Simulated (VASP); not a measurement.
# Mg2Zn (P6_3/mmc) in VASP: a series of runs

The runs below take Mg2Zn through single point, with r2SCAN.

Everything below comes from runs of VASP 6.6.1. Logs are shortened: lines on timing, memory, paths and dates and some standing lists are left out, and cuts for length are marked.

## Step 1: The cell of the first run

The structure is hexagonal, space group P6_3/mmc (No. 194). Conventional cell: a = 3.129 Å, b = 3.129 Å, c = 14.718 Å, α = 90.00°, β = 90.00°, γ = 120.00°. Mg (site symmetry 3m) has 3 Zn at 2.95 Å and 9 Mg at 3.13 to 3.25 Å within 3.9 Å. Within 3.9 Å of Zn (site symmetry -6m2) lie 6 Mg at 2.95 Å and 6 Zn at 3.13 Å.

## Step 2: Single point, r2SCAN

File POSCAR:

```
Mg2Zn
1.0
    3.1288388709      0.0000000000      0.0000000000
   -1.5644194354      2.7096542991      0.0000000000
    0.0000000000      0.0000000000     14.7177117507
Mg Zn
4 2
Direct
    0.3333333333      0.6666666667      0.4081770000
    0.3333333333      0.6666666667      0.0918230000
    0.6666666667      0.3333333333      0.9081770000
    0.6666666667      0.3333333333      0.5918230000
    0.6666666667      0.3333333333      0.2500000000
    0.3333333333      0.6666666667      0.7500000000
```

File INCAR.step1:

```
PREC = Accurate ; ENCUT = 520
ISMEAR = -1 ; SIGMA = 0.05
LREAL = False ; LASPH = True
NELM = 60 ; NBANDS = 25
GGA = PE ; ALGO = Normal
EDIFF = 1E-4 ; LWAVE = True
LCHARG = False
```

File INCAR.step2:

```
PREC = Accurate ; ENCUT = 520
EDIFF = 1E-6 ; ISMEAR = -1
SIGMA = 0.05 ; LREAL = False
LASPH = True ; NELM = 60
ALGO = Normal ; ISIF = 2
LWAVE = False ; LCHARG = False
METAGGA = R2SCAN ; LMIXTAU = True
NBANDS = 25 ; ISTART = 1
```

File KPOINTS:

```
regular mesh
0
Gamma
  9 9 2
```

Potentials or basis: VASP PAW PBE potentials, release 64 (Mg, Zn).

Run with:

```console
$ cat potpaw_PBE.64/Mg/POTCAR potpaw_PBE.64/Zn/POTCAR > POTCAR
$ cp INCAR.step1 INCAR
$ mpirun -np 1 vasp_std > vasp.out
$ cp INCAR.step2 INCAR
$ mpirun -np 1 vasp_std > vasp.out
```

OUTCAR:

```text
PREC = Accurate
   ENCUT = 520
   EDIFF = 1E-6
   ISMEAR = -1
   LREAL = False
   LASPH = True
   NELM = 60
   ISIF = 2
   METAGGA = R2SCAN
   ISTART = 1

 ion  position               nearest neighbor table
   1  0.333  0.667  0.408-   5 2.95   5 2.95   5 2.95   4 3.25   4 3.25   4 3.25
   2  0.333  0.667  0.092-   5 2.95   5 2.95   5 2.95   3 3.25   3 3.25   3 3.25
   3  0.667  0.333  0.908-   6 2.95   6 2.95   6 2.95   2 3.25   2 3.25   2 3.25
   4  0.667  0.333  0.592-   6 2.95   6 2.95   6 2.95   1 3.25   1 3.25   1 3.25
   5  0.667  0.333  0.250-   1 2.95   2 2.95   1 2.95   2 2.95   1 2.95   2 2.95
   6  0.333  0.667  0.750-   3 2.95   4 2.95   3 2.95   4 2.95   3 2.95   4 2.95

  LATTYP: Found a hexagonal cell.
 ALAT       =     3.1288388709
 C/A-ratio  =     4.7038893206

  Lattice vectors:

 A1 = (   3.1288388709,   0.0000000000,   0.0000000000)
 A2 = (  -1.5644194354,   2.7096542991,   0.0000000000)
 A3 = (   0.0000000000,   0.0000000000,  14.7177117507)

Analysis of symmetry for initial positions (statically):
=====================================================================
 Subroutine PRICEL returns:
 Original cell was already a primitive cell.

 Routine SETGRP: Setting up the symmetry group for a
 hexagonal supercell.

 Subroutine GETGRP returns: Found 24 space group operations
 (whereof 12 operations were pure point group operations)
 out of a pool of 24 trial point group operations.

The static configuration has the point symmetry D_3d.
 The point group associated with its full space group is D_6h.

Analysis of symmetry for dynamics (positions and initial velocities):
=====================================================================
 Subroutine PRICEL returns:
 Original cell was already a primitive cell.

 Routine SETGRP: Setting up the symmetry group for a
 hexagonal supercell.

 Subroutine GETGRP returns: Found 24 space group operations
 (whereof 12 operations were pure point group operations)
 out of a pool of 24 trial point group operations.

The dynamic configuration has the point symmetry D_3d.
 The point group associated with its full space group is D_6h.

 Subroutine INISYM returns: Found 24 space group operations
 (whereof 12 operations are pure point group operations),
 and found     1 'primitive' translations

----------------------------------------------------------------------------------------

                                     Primitive cell

  volume of cell :     124.7778

  direct lattice vectors                    reciprocal lattice vectors
     3.128838871  0.000000000  0.000000000     0.319607382  0.184525384  0.000000000
    -1.564419435  2.709654299  0.000000000     0.000000000  0.369050768  0.000000000
     0.000000000  0.000000000 14.717711751     0.000000000  0.000000000  0.067945345

  length of vectors
     3.128838871  3.128839176 14.717711751     0.369050804  0.369050768  0.067945345

  position of ions in fractional coordinates (direct lattice)
     0.333333333  0.666666667  0.408177000
     0.333333333  0.666666667  0.091823000
     0.666666667  0.333333333  0.908177000
     0.666666667  0.333333333  0.591823000
     0.666666667  0.333333333  0.250000000
     0.333333333  0.666666667  0.750000000

  ion indices of the primitive-cell ions
   primitive index   ion index
                 1           1
                 2           2
                 3           3
                 4           4
                 5           5
                 6           6

----------------------------------------------------------------------------------------

 KPOINTS: regular mesh

Automatic generation of k-mesh.
 Grid dimensions read from file:
 generate k-points for:    9    9    2

 Generating k-lattice:

  Cartesian coordinates                     Fractional coordinates (reciprocal lattice)
     0.035511931  0.020502820  0.000000000     0.111111111  0.000000000  0.000000000
     0.000000000  0.041005641  0.000000000     0.000000000  0.111111111  0.000000000
     0.000000000  0.000000000  0.033972672     0.000000000  0.000000000  0.500000000

  Length of vectors
     0.041005645  0.041005641  0.033972672

  Shift w.r.t. Gamma in fractional coordinates (k-lattice)
     0.000000000  0.000000000  0.000000000

 Subroutine IBZKPT returns following result:
 ===========================================

 Found     24 irreducible k-points:

 Following reciprocal coordinates:
            Coordinates               Weight
  0.000000  0.000000  0.000000      1.000000
  0.111111  0.000000  0.000000      6.000000
  0.222222  0.000000  0.000000      6.000000
  0.333333  0.000000  0.000000      6.000000
  0.444444  0.000000  0.000000      6.000000
  0.111111  0.111111  0.000000      6.000000
[... 16 lines left out ...]
  0.333333  0.222222  0.500000     12.000000
  0.333333  0.333333  0.500000      2.000000
   k-points           NKPTS =     24   k-points in BZ     NKDIM =     24   number of bands    NBANDS=     25
   number of dos      NEDOS =    301   number of ions     NIONS =      6
   total plane-waves  NPLWV =  64512
   dimension x,y,z NGX =    24 NGY =   24 NGZ =  112
   dimension x,y,z NGXF=    48 NGYF=   48 NGZF=  224
   ions per type =               4   2
   NGX,Y,Z   is equivalent  to a cutoff of  12.75, 12.75, 12.65 a.u.
   NGXF,Y,Z  is equivalent  to a cutoff of  25.50, 25.50, 25.30 a.u.
 SYSTEM =  unknown system
   PREC   = accura    normal or accurate (medium, high low for compatibility)
   ISTART =      1    job   : 0-new  1-cont  2-samecut
   ICHARG =      0    charge: 1-file 2-atom 10-const
   ISPIN  =      1    spin polarized calculation?
   LNONCOLLINEAR =      F non collinear calculations
   LSORBIT =      F    spin-orbit coupling
   LASPH  =      T    aspherical Exc in radial PAW
   ENCUT  =  520.0 eV  38.22 Ry    6.18 a.u.   5.82  5.82 27.37*2*pi/ulx,y,z
   NELM   =     60;   NELMIN=  2; NELMDL=  0     # of ELM steps
   EDIFF  = 0.1E-05   stopping-criterion for ELM
   LREAL  =      F    real-space projection
   EDIFFG = 0.1E-04   stopping-criterion for IOM
   NSW    =      0    number of steps for IOM
   IBRION =     -1    ionic relax: 0-MD 1-quasi-New 2-CG
   NFREE  =      0    steps in history (QN), initial steepest desc. (CG)
   ISIF   =      2    stress and relaxation
   ISYM   =      2    0-nonsym 1-usesym 2-fastsym
   POTIM  = 0.5000    time-step for ionic-motion
   TEBEG  =    0.0;   TEEND  =   0.0 temperature during run
   PSTRESS=    0.0 pullay stress
   NELECT =      32.0000    total number of electrons
   NUPDOWN=      -1.0000    fix difference up-down
   EMIN   =  10.00;   EMAX   =-10.00  energy-range for DOS
   EFERMI =   0.00;   METHOD = LEGACY
   ISMEAR =    -1;   SIGMA  =   0.05  broadening in eV -4-tet -1-fermi 0-gaus
   EFERMI_NEDOS =   21; number of points for ismear=-14 and -15
   IALGO  =     38    algorithm
   IMIX   =      4    mixing-type and parameters
     AMIX     =   0.40;   BMIX     =  1.00
     AMIX_MAG =   1.60;   BMIX_MAG =  1.00
  volume/ion in A,a.u.               =      20.80       140.34
  Fermi-wavevector in a.u.,A,eV,Ry     =   1.040109  1.965522 14.719158  1.081828
  Thomas-Fermi vector in A             =   2.174670
   LORBIT       =      0    0 simple, 1 ext, 2 COOP (PROOUT), +10 PAW based schemes
   METAGGA = R2SCAN    functional components
   LHFCALC =     F    Hartree Fock is set to
   AEXX    =    0.0000 exact exchange contribution
   IVDW    =     0    specifies the selected vdW correction
   LEPSILON=     F    determine dielectric tensor
   LRPA    =     F    only Hartree local field effects (RPA)
 non-spin polarized calculation
  energy-cutoff  :      520.00
  volume of cell :      124.78
 maximum number of plane-waves:      3388
 NGX is ok and might be reduce to    24
   NGX = 11   NGY = 11   NGZ = 55

 number of electron      31.9999993 magnetization

 Free energy of the ion-electron system (eV)
  ---------------------------------------------------
  ext. energy  EPLUGINS =         0.00000000
  ---------------------------------------------------
  free energy    TOTEN  =       -34.17651869 eV

  energy without entropy =      -34.15703487  energy(sigma->0) =      -34.16677678

 E-fermi :   2.4054     XC(G=0):  -9.8890

 val. band max:        2.3977960100   @ k =   0.3333   0.2222   0.0000
 cond. band min:       2.5587246808   @ k =   0.2222   0.1111   0.0000
 fundamental gap:      0.1609286707
 Fermi energy:         2.4054443319

 k-point     1 :       0.0000    0.0000    0.0000
  band No.  band energies     occupation
      1      -5.8112      2.00000
      2      -5.5178      2.00000
      3      -5.1419      2.00000
      4      -5.0689      2.00000
      5      -4.9276      2.00000
      6      -4.9276      2.00000
[... 17 lines left out ...]
     24      14.0602      0.00000
     25      14.0603      0.00000

 k-point     2 :       0.1111    0.0000    0.0000
  band No.  band energies     occupation
      1      -5.5410      2.00000
      2      -5.2677      2.00000
      3      -5.1078      2.00000
      4      -5.0307      2.00000
      5      -4.9395      2.00000
      6      -4.9343      2.00000
[... 17 lines left out ...]
     24      12.7427      0.00000
     25      13.1309      0.00000

 k-point     3 :       0.2222    0.0000    0.0000
  band No.  band energies     occupation
      1      -5.0857      2.00000
      2      -5.0810      2.00000
      3      -5.0221      2.00000
      4      -4.9736      2.00000
      5      -4.9631      2.00000
      6      -4.9474      2.00000
[... 552 lines left out ...]
 k-point    23 :       0.3333    0.2222    0.5000
  band No.  band energies     occupation
      1      -5.0525      2.00000
      2      -5.0525      2.00000
      3      -5.0170      2.00000
      4      -5.0170      2.00000
      5      -4.9157      2.00000
      6      -4.9157      2.00000
[... 17 lines left out ...]
     24       5.8962      0.00000
     25       6.8952      0.00000

 k-point    24 :       0.3333    0.3333    0.5000
  band No.  band energies     occupation
      1      -4.9978      2.00000
      2      -4.9978      2.00000
      3      -4.9877      2.00000
      4      -4.9877      2.00000
      5      -4.9089      2.00000
      6      -4.9089      2.00000
[... 17 lines left out ...]
     24       6.0731      0.00000
     25       6.2547      0.00000

------------------------ aborting loop because EDIFF is reached ----------------------------------------

  FORCE on cell =-STRESS in cart. coord.  units (eV):
  Direction    XX          YY          ZZ          XY          YZ          ZX
  --------------------------------------------------------------------------------------
  -------------------------------------------------------------------------------------
  Total       -1.4995762     -1.4995766     -3.9206543     -0.0000000      0.0000000      0.0000000
  in kB      -19.2549211    -19.2549261    -50.3421496     -0.0000000      0.0000000      0.0000000
  external PRESSURE =     -29.6173322 kB  Pullay stress =       0.0000000 kB

 VOLUME and BASIS-vectors are now :
 -----------------------------------------------------------------------------
  energy-cutoff  :      520.00
  volume of cell :      124.78
      direct lattice vectors                 reciprocal lattice vectors
     3.128838871  0.000000000  0.000000000     0.319607382  0.184525384  0.000000000
    -1.564419435  2.709654299  0.000000000     0.000000000  0.369050768  0.000000000
     0.000000000  0.000000000 14.717711751     0.000000000  0.000000000  0.067945345

 POSITION                                       TOTAL-FORCE (eV/Angst)
 -----------------------------------------------------------------------------------
     -0.00000      1.80644      6.00743         0.000000     -0.000000     -0.145167
     -0.00000      1.80644      1.35142         0.000000      0.000000      0.145167
      1.56442      0.90322     13.36629         0.000000     -0.000000     -0.145167
      1.56442      0.90322      8.71028        -0.000000      0.000000      0.145167
      1.56442      0.90322      3.67943        -0.000000      0.000000      0.000000
     -0.00000      1.80644     11.03828         0.000000     -0.000000      0.000000
 -----------------------------------------------------------------------------------
    total drift:                                0.000000     -0.000000      0.000000

  FREE ENERGIE OF THE ION-ELECTRON SYSTEM (eV)
  ---------------------------------------------------
  free  energy   TOTEN  =       -34.1765186909 eV

  energy  without entropy=      -34.1570348704  energy(sigma->0) =      -34.16677678
```

Wall time 2.9 min (1 thread of AMD EPYC 9R45 (Zen 5), shared host); peak memory 0.26 GiB.

Results:

```yaml
Free_energy: -34.1765 eV
Pressure: -3.0 GPa
Largest_force: 0.145 eV/Å
Band_gap_on_the_k_mesh: zero (bands 16 and 17 overlap by 2.19 eV)
```

Forces in eV/Å, atoms in the order of the input:
```
Mg   0.000  0.000 -0.145
Mg   0.000  0.000  0.145
Mg   0.000  0.000 -0.145
Mg   0.000  0.000  0.145
Zn   0.000  0.000  0.000
Zn   0.000  0.000  0.000
```

Stress tensor (GPa, compression positive):
```
-1.93  0.00  0.00
 0.00 -1.93  0.00
 0.00  0.00 -5.03
```

Caveat: the PAW data sets were made with another functional, which shifts forces and pressure a little.

(Part 1 of 2 ends here.)

The gap in the log of VASP goes by the Fermi energy; the results here count the filled bands.